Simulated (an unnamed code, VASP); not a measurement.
## Si7S16 (V_Si): VASP beside the unnamed code

Aim: how closely do two programs agree when they are given the same cell, functional and k mesh? The cell is taken from a series of runs on this material, whose earlier steps may have relaxed, scaled, displaced or heated it; both programs get it as it stands.

Program: the unnamed code. Level of theory: plane waves, with VASP 6.6.1 beside it; HSE06. Results are calculated unless marked as measured.

In doubt: a hybrid run on one k-point (step 3), which bears on gaps, levels and energies.

## 1. The structure

The cell holds 23 atoms: 7 Si and 16 S. Its edges and angles: a = 10.957 Å, b = 8.154 Å, c = 11.184 Å, α = 66.9°, β = 43.2°, γ = 69.9°. It derives from SiS2 (SiS2 (Ibam)). Nearest the centre at fractional (0.401, 0.401, 0.599): S13 at 1.67 Å, S10 at 1.73 Å, S20 at 2.03 Å, S17 at 2.30 Å, Si6 at 3.02 Å, Si4 at 3.10 Å, S8 at 3.94 Å, S23 at 4.09 Å.

Structure file:

```xyz
23
Lattice="0.0000 9.4514 5.5438 5.9796 0.0000 5.5438 5.9796 9.4514 0.0000" Properties=species:S:1:pos:R:3 pbc="T T T"
Si    3.1392    4.8423    1.1583
Si    9.0379   14.1550    6.7055
Si    5.8498    8.9386    9.9938
Si    6.2586    9.9320    1.3890
Si    3.0568    4.7487    3.9116
Si    5.4822    8.7723    7.3396
Si    9.1046   14.2487    9.4723
S     5.5618    8.0158    0.7994
S     1.5791    4.2220    2.4743
S     4.9666    8.3872    5.3622
S     7.5937   13.5137    8.1386
S     4.6091    5.4109    2.6069
S     6.0621   10.1961    5.9363
S    10.5522   14.8699    8.0255
S     6.7517   10.7777   10.6070
S     8.5566    6.3562    5.2906
S     5.2534   10.9821    2.8889
S     2.5488    6.2699    5.3356
S     4.0524    9.1965    8.8429
S     7.3204   10.2710    3.1627
S     9.4856   12.6202    5.2879
S     7.0175    7.9092    8.5304
S     3.7685   12.7783    5.3314
```

## 2. VASP: single point, HSE06

With cell and atoms fixed, the geometry can't cause a difference; cores, projectors, grids and the points listed under the comparison can.

Lines of VASP's logs that name or quote its potential files are left out.

The run reads the wave functions of an earlier VASP run, which isn't shown here.

INCAR reads:

```
SYSTEM = Si7S16
PREC = Accurate
ENCUT = 400
EDIFF = 1E-06
NELM = 100
ISMEAR = -1
SIGMA = 0.01
LREAL = Auto
ALGO = Normal
LHFCALC = .TRUE.
AEXX = 0.25
GGA = PE
HFSCREEN = 0.208
LASPH = .TRUE.
NBANDS = 85
PRECFOCK = Fast
LORBIT = 11
LWAVE = .FALSE.
LCHARG = .FALSE.
ISIF = 2
```

POSCAR reads:

```
Si7S16
1.0
    0.0000000000      9.4513999477      5.5437829230
    5.9795771381      0.0000000000      5.5437829230
    5.9795771381      9.4513999477      0.0000000000
Si S
7 16
Direct
    0.0981423153      0.1107880900      0.4141964542
    0.5978792225      0.6116714905      0.8997838142
    0.8850813726      0.9176234057      0.0606661838
    0.1273712280      0.1231725576      0.9234826113
    0.3484099423      0.3571803093      0.1540233079
    0.6676313963      0.6563089866      0.2605133573
    0.8467981706      0.8618387949      0.6607721710
    0.0310817281      0.1131153957      0.8170239905
    0.3144777743      0.1318496500      0.1322330746
    0.5120286276      0.4552184419      0.3753770627
    0.8139696626      0.6540921547      0.6158432146
    0.1359671145      0.3342681007      0.4365321266
    0.5679002297      0.5029010559      0.5108961278
    0.6281278930      0.8195367576      0.9451746430
    0.9622575357      0.9510598149      0.1780684835
    0.0979360728      0.8563910695      0.5745810348
    0.4022487647      0.1188576802      0.7597066143
    0.5997924769      0.3626596548      0.0635869494
    0.9452035103      0.6498907955      0.0278239110
    0.2164867677      0.3540095232      0.8702314217
    0.3513907412      0.6024555554      0.9838772527
    0.6009927502      0.9377343843      0.2358399641
    0.8417261523      0.1199585621      0.5102777891
```

KPOINTS reads:

```
Automatic mesh
0
Gamma
1 1 1
0 0 0
```

The projector-augmented-wave data sets are Si and S (PBE family, release 64).

Started as:

```bash
$ export OMP_NUM_THREADS=3
$ mpirun -np 1 vasp_gam
```

Numbers of over 12 decimals in the logs are rounded to 6 here.

The program printed:

```text
[banner, memory and clock lines left out]
running    1 mpi-ranks, on    1 nodes
 distrk:  each k-point on    1 cores,    1 groups
 distr:  one band on    1 cores,    1 groups
 Offloading initialized ...    1 GPUs detected
 POSCAR found type information on POSCAR SiS
 POSCAR found :  2 types and      23 ions
 LDA part: xc-table for (Slater+PW92), standard interpolation
 found WAVECAR, reading the header
 POSCAR, INCAR and KPOINTS ok, starting setup
 FFT: planning ... GRIDC
 FFT: planning ... GRID_SOFT
 FFT: planning ... GRID
 reading WAVECAR
 the WAVECAR file was read successfully
 initial charge from wavefunction
 entering main loop
       N       E                     dE             d eps       ncg     rms          rms(c)
DAV:   1    -0.140083187929E+03   -0.14008E+03   -0.26983E+00   196   0.499E+00    0.755E+00
DAV:   2    -0.140112046541E+03   -0.28859E-01   -0.22097E-01   212   0.132E+00    0.548E+00
DAV:   3    -0.140105592143E+03    0.64544E-02   -0.18167E-02   212   0.375E-01    0.335E+00
DAV:   4    -0.140103923077E+03    0.16691E-02   -0.34284E-03   212   0.160E-01    0.196E+00
DAV:   5    -0.140103246845E+03    0.67623E-03   -0.41825E-04   204   0.652E-02    0.112E+00
DAV:   6    -0.140103009091E+03    0.23775E-03   -0.20747E-04   199   0.418E-02    0.635E-01
DAV:   7    -0.140102943227E+03    0.65864E-04   -0.60148E-05   204   0.219E-02    0.365E-01
DAV:   8    -0.140102922210E+03    0.21017E-04   -0.11271E-05   199   0.984E-03    0.212E-01
DAV:   9    -0.140102915709E+03    0.65017E-05   -0.36636E-06   172   0.603E-03    0.121E-01
DAV:  10    -0.140102914004E+03    0.17049E-05   -0.15213E-06   119   0.414E-03    0.695E-02
DAV:  11    -0.140102913704E+03    0.29968E-06   -0.69722E-07   124   0.291E-03
   1 F= -.14010291E+03 E0= -.14010291E+03  d E =-.439705E-11
```

Parts of OUTCAR (step 2):

```text
ion  position               nearest neighbor table
   1  0.098  0.111  0.414-   9 2.13  23 2.14  12 2.14  16 2.14   5 2.76   7 2.77
   2  0.598  0.612  0.900-  14 2.13  11 2.13  21 2.14  18 2.14   7 2.77   5 2.79
   3  0.885  0.918  0.061-   8 2.13  22 2.14  15 2.14  19 2.15   6 2.68   4 2.71
   4  0.127  0.123  0.923-  17 2.09  20 2.09  15 2.11   8 2.12   3 2.71
   5  0.348  0.357  0.154-   9 2.13  12 2.13  21 2.14  18 2.14   1 2.76   2 2.79
   6  0.668  0.656  0.261-  10 2.08  13 2.08  19 2.12  22 2.13   3 2.68
   7  0.847  0.862  0.661-  23 2.13  14 2.14  16 2.14  11 2.15   2 2.77   1 2.77
   8  0.031  0.113  0.817-   4 2.12   3 2.13
   9  0.314  0.132  0.132-   5 2.13   1 2.13
  10  0.512  0.455  0.375-   6 2.08  13 2.19
  11  0.814  0.654  0.616-   2 2.13   7 2.15
  12  0.136  0.334  0.437-   5 2.13   1 2.14
  13  0.568  0.503  0.511-   6 2.08  10 2.19
  14  0.628  0.820  0.945-   2 2.13   7 2.14
  15  0.962  0.951  0.178-   4 2.11   3 2.14
  16  0.098  0.856  0.575-   7 2.14   1 2.14
  17  0.402  0.119  0.760-   4 2.09  20 2.20
  18  0.600  0.363  0.064-   2 2.14   5 2.14
  19  0.945  0.650  0.028-   6 2.12   3 2.15
  20  0.216  0.354  0.870-   4 2.09  17 2.20
  21  0.351  0.602  0.984-   2 2.14   5 2.14
  22  0.601  0.938  0.236-   6 2.13   3 2.14
  23  0.842  0.120  0.510-   7 2.13   1 2.14

  LATTYP: Found a face centered orthorhombic cell.
 ALAT       =    11.0875658460
 B/A-ratio  =     1.0786095381
 C/A-ratio  =     1.7048647249

 Subroutine GETGRP returns: Found  1 space group operations
 (whereof  1 operations were pure point group operations)

The static configuration has the point symmetry C_1 .

 Found      1 irreducible k-points:

   k-points           NKPTS =      1   k-points in BZ     NKDIM =      1   number of bands    NBANDS=     85

   dimension x,y,z NGX =    72 NGY =   54 NGZ =   80
   dimension x,y,z NGXF=   144 NGYF=  108 NGZF=  160

   ENCUT  =  400.0 eV  29.40 Ry    5.42 a.u.  17.87 13.30 18.24*2*pi/ulx,y,z

   NELECT =     124.0000    total number of electrons

 k-points in reciprocal lattice and weights: Automatic mesh
   0.00000000  0.00000000  0.00000000       1.000

  exchange ACFDT corr.  =         0.00000000  see jH, gK, PRB 81, 115126

 average (electrostatic) potential at core
       1 -84.6485       2 -84.7005       3 -84.8506       4 -84.5057       5 -84.6769
       6 -84.4465       7 -84.6909       8 -86.0029       9 -85.7095      10 -85.9473
      11 -85.8121      12 -85.7595      13 -85.6520      14 -85.7845      15 -85.9119
      16 -85.7639      17 -85.8019      18 -85.8159      19 -85.9659      20 -85.9491
      21 -85.7879      22 -85.9493      23 -85.6846

 E-fermi :   1.4738

 k-point     1 :       0.0000    0.0000    0.0000
  band No.  band energies     occupation
    ...
     58      -0.1360      2.00000
     59      -0.0224      2.00000
     60       0.2570      2.00000
     61       1.0988      2.00000
     62       1.2186      2.00000
     63       4.6455      0.00000
     64       4.8649      0.00000
     65       4.9637      0.00000
     66       5.1537      0.00000
     67       5.4056      0.00000
    ...

  Total        2.2086419      0.8887513      0.9321258     -0.9051023     -0.7694445     -0.5377122
  in kB        5.6471985      2.2724168      2.3833197     -2.3142241     -1.9673654     -1.3748575
  external PRESSURE =       3.4343117 kB  Pullay stress =       0.0000000 kB

  energy-cutoff  :      400.00
  volume of cell :      626.62
      direct lattice vectors                 reciprocal lattice vectors
     0.000000000  9.451399948  5.543782923    -0.083617953  0.052902216  0.090191122
     5.979577138  0.000000000  5.543782923     0.083617953 -0.052902216  0.090191122
     5.979577138  9.451399948  0.000000000     0.083617953  0.052902216 -0.090191122

 POSITION                                       TOTAL-FORCE (eV/Angst)
 -----------------------------------------------------------------------------------
      3.13919      4.84232      1.15826        -0.002318     -0.022828      0.009505
      9.03786     14.15501      6.70549        -0.025558      0.028668     -0.027066
      5.84976      8.93864      9.99380        -0.004638     -0.018416     -0.022477
      6.25856      9.93204      1.38896        -0.010991      0.084333      0.203316
      3.05678      4.74870      3.91164        -0.006819      0.013603      0.014959
      5.48221      8.77227      7.33964         0.022329      0.111928     -0.170333
      9.10457     14.24865      9.47231        -0.002776     -0.007788     -0.004312
      5.56184      8.01579      0.79940         0.153715      0.417864     -0.152811
      1.57910      4.22204      2.47434         0.447456      0.159568      0.000605
      4.96661      8.38723      5.36221         0.298326      0.366511      0.351716
      7.59368     13.51373      8.13862         0.385131      0.155456     -0.012524
      4.60906      5.41092      2.60688        -0.414759     -0.173591      0.009984
      6.06208     10.19614      5.93629        -0.224753     -0.462412      0.225429
     10.55223     14.86991      8.02554        -0.421231     -0.204023      0.024482
      6.75171     10.77768     10.60702        -0.152565     -0.339516      0.186264
      8.55661      6.35623      5.29058         0.082438     -0.383162     -0.008077
      5.25344     10.98211      2.88890         0.423418     -0.277884     -0.241198
      2.54877      6.26986      5.33563         0.068096     -0.510089      0.031247
      4.05245      9.19647      8.84286         0.497424     -0.093854     -0.062187
      7.32044     10.27101      3.16271        -0.557865      0.062611     -0.379757
      9.48560     12.62015      5.28792        -0.081870      0.381878      0.015460
      7.01748      7.90924      8.53037        -0.321123      0.286575     -0.029110
      3.76855     12.77833      5.33137        -0.151069      0.424567      0.036885
 -----------------------------------------------------------------------------------
    total drift:                               -0.000096     -0.000209     -0.002796

  FREE ENERGIE OF THE ION-ELECTRON SYSTEM (eV)
  ---------------------------------------------------
  free  energy   TOTEN  =      -140.1029137040 eV

  energy  without entropy=     -140.1029137040  energy(sigma->0) =     -140.10291370

 total charge
# of ion       s       p       d       tot
------------------------------------------
    1        0.709   0.874   0.000   1.583
    2        0.710   0.876   0.000   1.586
    3        0.711   0.879   0.000   1.590
    4        0.710   0.909   0.000   1.619
    5        0.710   0.875   0.000   1.585
    6        0.712   0.913   0.000   1.625
    7        0.710   0.872   0.000   1.582
    8        1.351   2.419   0.000   3.771
    9        1.350   2.424   0.000   3.774
   10        1.370   2.295   0.000   3.666
   11        1.347   2.423   0.000   3.770
   12        1.348   2.424   0.000   3.773
   13        1.364   2.329   0.000   3.693
   14        1.349   2.428   0.000   3.777
   15        1.350   2.422   0.000   3.772
   16        1.347   2.421   0.000   3.768
   17        1.362   2.326   0.000   3.688
   18        1.349   2.426   0.000   3.775
   19        1.349   2.421   0.000   3.770
   20        1.376   2.288   0.000   3.664
   21        1.346   2.424   0.000   3.770
   22        1.348   2.421   0.000   3.769
   23        1.351   2.421   0.000   3.772
--------------------------------------------------
tot         26.629  44.511   0.000  71.140
```

The run ends at a pressure of 0.34 GPa, with forces up to 0.68 eV/Å.

(Continued in part 2 of 2.)

[Lines on the potential files, build, host, timing and source positions are cut from VASP's logs without a mark.]

[Logs are printed without paths, hosts, clocks, repeated set-up lines and the standing remarks that a program may print on its own settings, such as how far it seeks lower states.]

[Hosts, paths, dates, database ids (printed as entryN), source tags and the programs' standing remarks are cut or masked in the printed files.]

[VASP runs that did not converge can be left out without a line of their own.]
